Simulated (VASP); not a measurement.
# Mn3CuN in VASP: notebook, part 2 of 2

VASP 6.6.1.

### 3 Single point, PBEsol+U, collinear spin, ferromagnetic start

File INCAR:

```
PREC = Accurate
ENCUT = 520
EDIFF = 1E-7
ISMEAR = -1
SIGMA = 0.1
LREAL = False
LASPH = True
NELM = 150
ALGO = Normal
ISIF = 2
LWAVE = False
LCHARG = False
ISPIN = 2
MAGMOM = 4 4 4 0 0
LORBIT = 11
LMAXMIX = 4
LDAU = True
LDAUTYPE = 1
LDAUL = 2 -1 -1
LDAUU = 2.9 0 0
LDAUJ = 0.9 0 0
LDAUPRINT = 1
GGA = PS
NBANDS = 40
```

File KPOINTS:

```
regular mesh
0
Gamma
  6 6 6
```

File POSCAR:

```
Mn3CuN
1.0
    3.8288470000      0.0000000000      0.0000000000
    0.0000000000      3.8288470000      0.0000000000
    0.0000000000      0.0000000000      3.8288470000
Mn Cu N
3 1 1
Direct
    0.0000000000      0.5000000000      0.4947764954
    0.5000000000      0.5000000000      0.0000000000
    0.5000000000      0.0000000000      0.5000000000
    0.0000000000      0.0000000000      0.0000000000
    0.5000000000      0.5000000000      0.5000000000
```

Potentials or basis: VASP PAW PBE potentials, release 64 (Mn_pv, Cu, N).

On the command line:

```
$ cat potpaw_PBE.64/Mn_pv/POTCAR potpaw_PBE.64/Cu/POTCAR potpaw_PBE.64/N/POTCAR > POTCAR
$ mpirun -np 1 vasp_std > vasp.out
```

OUTCAR:

```text
PREC = Accurate
   ENCUT = 520
   EDIFF = 1E-7
   ISMEAR = -1
   LREAL = False
   LASPH = True
   NELM = 150
   ISIF = 2
   ISPIN = 2
   LORBIT = 11
   GGA = PS

 ion  position               nearest neighbor table
   1  0.000  0.500  0.495-   5 1.91   5 1.91   2 2.69   4 2.69   2 2.69   4 2.69   3 2.71   3 2.71
                             3 2.71   3 2.71   4 2.72   2 2.72   4 2.72   2 2.72
   2  0.500  0.500  0.000-   5 1.91   5 1.91   1 2.69   1 2.69   3 2.71   4 2.71   3 2.71   4 2.71
                             3 2.71   3 2.71   4 2.71   4 2.71   1 2.72   1 2.72
   3  0.500  0.000  0.500-   5 1.91   5 1.91   2 2.71   2 2.71   4 2.71   2 2.71   4 2.71   2 2.71
                             4 2.71   4 2.71   1 2.71   1 2.71   1 2.71   1 2.71
   4  0.000  0.000  0.000-   1 2.69   1 2.69   3 2.71   3 2.71   2 2.71   2 2.71   2 2.71   3 2.71
                             3 2.71   2 2.71   1 2.72   1 2.72
   5  0.500  0.500  0.500-   2 1.91   3 1.91   2 1.91   3 1.91   1 1.91   1 1.91

  LATTYP: Found a simple cubic cell.
 ALAT       =     3.8288470000

  Lattice vectors:

 A1 = (   3.8288470000,   0.0000000000,   0.0000000000)
 A2 = (   0.0000000000,   3.8288470000,   0.0000000000)
 A3 = (   0.0000000000,   0.0000000000,   3.8288470000)

Analysis of symmetry for initial positions (statically):
=====================================================================
 Subroutine PRICEL returns:
 Original cell was already a primitive cell.

 Routine SETGRP: Setting up the symmetry group for a
 simple cubic supercell.

 Subroutine GETGRP returns: Found  4 space group operations
 (whereof  4 operations were pure point group operations)
 out of a pool of 48 trial point group operations.

The static configuration has the point symmetry C_2v.

Analysis of symmetry for dynamics (positions and initial velocities):
=====================================================================
 Subroutine PRICEL returns:
 Original cell was already a primitive cell.

 Routine SETGRP: Setting up the symmetry group for a
 simple cubic supercell.

 Subroutine GETGRP returns: Found  4 space group operations
 (whereof  4 operations were pure point group operations)
 out of a pool of 48 trial point group operations.

The dynamic configuration has the point symmetry C_2v.

Analysis of structural, dynamic, and magnetic symmetry:
=====================================================================
 Subroutine PRICEL returns:
 Original cell was already a primitive cell.

 Routine SETGRP: Setting up the symmetry group for a
 simple cubic supercell.

 Subroutine GETGRP returns: Found  4 space group operations
 (whereof  4 operations were pure point group operations)
 out of a pool of 48 trial point group operations.

The overall configuration has the point symmetry C_2v.

 Subroutine INISYM returns: Found  4 space group operations
[... 131 lines left out ...]
   J (eV)           for each species LDAUJ =   0.9  0.0  0.0
   GGA     = PS    functional components
   LHFCALC =     F    Hartree Fock is set to
   AEXX    =    0.0000 exact exchange contribution
   IVDW    =     0    specifies the selected vdW correction
   LEPSILON=     F    determine dielectric tensor
   LRPA    =     F    only Hartree local field effects (RPA)
 spin polarized calculation
  energy-cutoff  :      520.00
  volume of cell :       56.13
 maximum number of plane-waves:      1532
   NGX = 15   NGY = 15   NGZ = 15

 number of electron      54.9999952 magnetization       9.8892930

atom =   1  type =  1  l = 2

 onsite density matrix

spin component  1
[... 83 lines left out ...]
  o =  0.0572  v =  0.0000  0.0000  0.0000  0.0000  0.0000  0.0000  0.0000 -0.8661  0.0000  0.4999      0.0000  0.0000  0.0000  0.0000  0.0000  0.0000  0.0000  0.0000  0.0000  0.0000
  o =  0.1618  v =  0.0000  0.0000  0.0000  0.0000  0.0000  1.0000  0.0000  0.0000  0.0000  0.0000      0.0000  0.0000  0.0000  0.0000  0.0000  0.0000  0.0000  0.0000  0.0000  0.0000
  o =  0.1619  v =  0.0000  0.0000  0.0000  0.0000  0.0000  0.0000  1.0000  0.0000  0.0000  0.0000      0.0000  0.0000  0.0000  0.0000  0.0000  0.0000  0.0000  0.0000  0.0000  0.0000
  o =  0.2090  v =  0.0000  0.0000  0.0000  0.0000  0.0000  0.0000  0.0000  0.0000 -1.0000  0.0000      0.0000  0.0000  0.0000  0.0000  0.0000  0.0000  0.0000  0.0000  0.0000  0.0000
  o =  0.2768  v =  0.0000  0.0000  0.0000  0.0000  0.0000  0.0000  0.0000 -0.4999  0.0000 -0.8661      0.0000  0.0000  0.0000  0.0000  0.0000  0.0000  0.0000  0.0000  0.0000  0.0000
  o =  0.6910  v =  0.0000  0.0000 -0.5000  0.0000 -0.8660  0.0000  0.0000  0.0000  0.0000  0.0000      0.0000  0.0000  0.0000  0.0000  0.0000  0.0000  0.0000  0.0000  0.0000  0.0000
  o =  0.8751  v =  0.0000  0.0000  0.0000  1.0000  0.0000  0.0000  0.0000  0.0000  0.0000  0.0000      0.0000  0.0000  0.0000  0.0000  0.0000  0.0000  0.0000  0.0000  0.0000  0.0000
  o =  0.8987  v =  1.0000  0.0000  0.0000  0.0000  0.0000  0.0000  0.0000  0.0000  0.0000  0.0000      0.0000  0.0000  0.0000  0.0000  0.0000  0.0000  0.0000  0.0000  0.0000  0.0000
  o =  0.8987  v =  0.0000  1.0000  0.0000  0.0000  0.0000  0.0000  0.0000  0.0000  0.0000  0.0000      0.0000  0.0000  0.0000  0.0000  0.0000  0.0000  0.0000  0.0000  0.0000  0.0000
  o =  0.9008  v =  0.0000  0.0000 -0.8660  0.0000  0.5000  0.0000  0.0000  0.0000  0.0000  0.0000      0.0000  0.0000  0.0000  0.0000  0.0000  0.0000  0.0000  0.0000  0.0000  0.0000

 number of electron      54.9999955 magnetization      10.3085166

 Free energy of the ion-electron system (eV)
  ---------------------------------------------------
  ext. energy  EPLUGINS =         0.00000000
  ---------------------------------------------------
  free energy    TOTEN  =       -38.27118502 eV

  energy without entropy =      -38.21682051  energy(sigma->0) =      -38.24400276

 E-fermi :   8.6682     XC(G=0): -12.9865

 val. band max:        8.5419503229   @ k =   0.1667   0.3333   0.1667
 cond. band min:       8.6696417259   @ k =   0.3333   0.3333   0.3333
 fundamental gap:      0.1276914030
 Fermi energy:         8.6681999483

 spin component 1

 k-point     1 :       0.0000    0.0000    0.0000
  band No.  band energies     occupation
      1     -41.1127      1.00000
      2     -41.1125      1.00000
      3     -41.1125      1.00000
      4     -40.8759      1.00000
      5     -40.8758      1.00000
      6     -40.8755      1.00000
[... 2009 lines left out ...]
     38      16.7241      0.00000
     39      18.5313      0.00000

 [... further k-points ...]

 [bands above 39 left out]

------------------------ aborting loop because EDIFF is reached ----------------------------------------

  FORCE on cell =-STRESS in cart. coord.  units (eV):
  Direction    XX          YY          ZZ          XY          YZ          ZX
  --------------------------------------------------------------------------------------
  -------------------------------------------------------------------------------------
  Total        4.0623945      4.0607394      4.0636149      0.0000000      0.0000000      0.0000000
  in kB      115.9547761    115.9075333    115.9896099      0.0000000      0.0000000      0.0000000
  external PRESSURE =     115.9506398 kB  Pullay stress =       0.0000000 kB

 VOLUME and BASIS-vectors are now :
 -----------------------------------------------------------------------------
  energy-cutoff  :      520.00
  volume of cell :       56.13
      direct lattice vectors                 reciprocal lattice vectors
     3.828847000  0.000000000  0.000000000     0.261175231  0.000000000  0.000000000
     0.000000000  3.828847000  0.000000000     0.000000000  0.261175231  0.000000000
     0.000000000  0.000000000  3.828847000     0.000000000  0.000000000  0.261175231

 POSITION                                       TOTAL-FORCE (eV/Angst)
 -----------------------------------------------------------------------------------
      0.00000      1.91442      1.89442         0.000000      0.000000      0.151433
      1.91442      1.91442      0.00000         0.000000      0.000000     -0.102285
      1.91442      0.00000      1.91442         0.000000      0.000000      0.000126
      0.00000      0.00000      0.00000         0.000000      0.000000     -0.032830
      1.91442      1.91442      1.91442         0.000000      0.000000     -0.016445
 -----------------------------------------------------------------------------------
    total drift:                                0.000000      0.000000     -0.000775

  FREE ENERGIE OF THE ION-ELECTRON SYSTEM (eV)
  ---------------------------------------------------
  free  energy   TOTEN  =       -38.2711850201 eV

  energy  without entropy=      -38.2168205053  energy(sigma->0) =      -38.24400276

 total charge

# of ion       s       p       d       tot
------------------------------------------
    1        0.327   6.355   5.101  11.783
    2        0.327   6.355   5.101  11.783
    3        0.327   6.355   5.101  11.783
    4        0.459   0.441   9.102  10.002
    5        1.240   2.591   0.000   3.830
--------------------------------------------------
tot          2.680  22.097  24.404  49.182

 magnetization (x)

# of ion       s       p       d       tot
------------------------------------------
    1        0.012   0.012   3.392   3.415
    2        0.012   0.012   3.391   3.415
    3        0.012   0.012   3.392   3.415
    4       -0.066  -0.107   0.249   0.076
    5       -0.016  -0.065   0.000  -0.081
--------------------------------------------------
tot         -0.047  -0.136  10.424  10.241
```

It took 1.9 min on 1 thread of Intel Xeon 6975P-C (Granite Rapids), shared host; peak memory 0.32 GiB.

Results:

```yaml
Free_energy: -38.2712 eV
Pressure: 11.6 GPa
Largest_force: 0.151 eV/Å
Net_moment: 10.31 μB per cell
Site_moments: Mn +3.42; Cu +0.08; N -0.08 μB
Valence_electrons_inside_the_program's_atomic_spheres: Mn 11.78; Cu 10.00; N 3.83
```

Forces in eV/Å, atoms in the order of the input:
```
Mn   0.000  0.000  0.151
Mn   0.000  0.000 -0.102
Mn   0.000  0.000  0.000
Cu   0.000  0.000 -0.033
N    0.000  0.000 -0.016
```

Levels at points of the mesh, in eV from the Fermi level:
Spin up:
```csv
k point,band 31,band 32,band 33,band 34,band 35,band 36
"(0.00, 0.00, 0.00)",-1.55,-1.55,-1.54,2.18,4.00,4.00
"(0.50, 0.00, 0.00)",-1.54,-1.14,-1.14,2.24,3.12,5.77
"(0.00, 0.50, 0.00)",-1.55,-1.14,-1.14,2.24,3.12,5.77
"(0.00, 0.00, 0.50)",-1.54,-1.14,-1.13,2.24,3.12,5.77
"(0.50, 0.50, 0.00)",-0.67,-0.67,-0.31,-0.24,4.55,4.67
"(0.00, 0.50, 0.50)",-0.67,-0.67,-0.31,-0.24,4.55,4.67
"(0.50, 0.00, 0.50)",-0.67,-0.67,-0.32,-0.24,4.55,4.67
"(0.50, 0.50, 0.50)",-1.10,-1.10,-1.10,1.49,1.49,1.49
```
Spin down:
```
           k point  band 18  band 19  band 20  band 21  band 22  band 23  band 24  band 25  band 26  band 27
(0.00, 0.00, 0.00)    -3.28    -3.28    -0.52    -0.52    -0.52     0.37     0.37     1.67     1.67     2.19
(0.50, 0.00, 0.00)    -2.75    -2.75    -2.55    -0.78    -0.78    -0.59     1.28     1.50     1.53     1.87
(0.00, 0.50, 0.00)    -2.75    -2.75    -2.55    -0.78    -0.78    -0.59     1.28     1.50     1.53     1.89
(0.00, 0.00, 0.50)    -2.75    -2.75    -2.55    -0.78    -0.78    -0.59     1.28     1.50     1.53     1.89
(0.50, 0.50, 0.00)    -2.84    -2.67    -2.06    -2.06    -0.54     0.86     0.86     1.10     1.10     1.67
(0.00, 0.50, 0.50)    -2.84    -2.67    -2.06    -2.06    -0.54     0.86     0.86     1.10     1.10     1.68
(0.50, 0.00, 0.50)    -2.84    -2.67    -2.06    -2.06    -0.54     0.86     0.86     1.10     1.10     1.67
(0.50, 0.50, 0.50)    -2.76    -2.76    -0.79    -0.79    -0.79     0.86     0.86     0.86     1.25     1.25
```

Eigenvalues of the final occupation matrices:
| site | spin | trace | eigenvalues |
| --- | --- | --- | --- |
| site 1 d | 1 | 4.26 | 0.69 0.88 0.90 0.90 0.90 |
| site 1 d | 2 | 0.87 | 0.06 0.16 0.16 0.21 0.28 |
| site 2 d | 1 | 4.26 | 0.69 0.88 0.90 0.90 0.90 |
| site 2 d | 2 | 0.87 | 0.06 0.16 0.16 0.21 0.28 |
| site 3 d | 1 | 4.26 | 0.69 0.88 0.90 0.90 0.90 |
| site 3 d | 2 | 0.87 | 0.06 0.16 0.16 0.21 0.28 |

Caveat: the cell stands under pressure; the PAW data sets were made with another functional, which shifts forces and pressure a little; the run started ferromagnetic, and an antiferromagnetic order may lie lower in energy. The state reached can hang on the start; a lower one may exist.
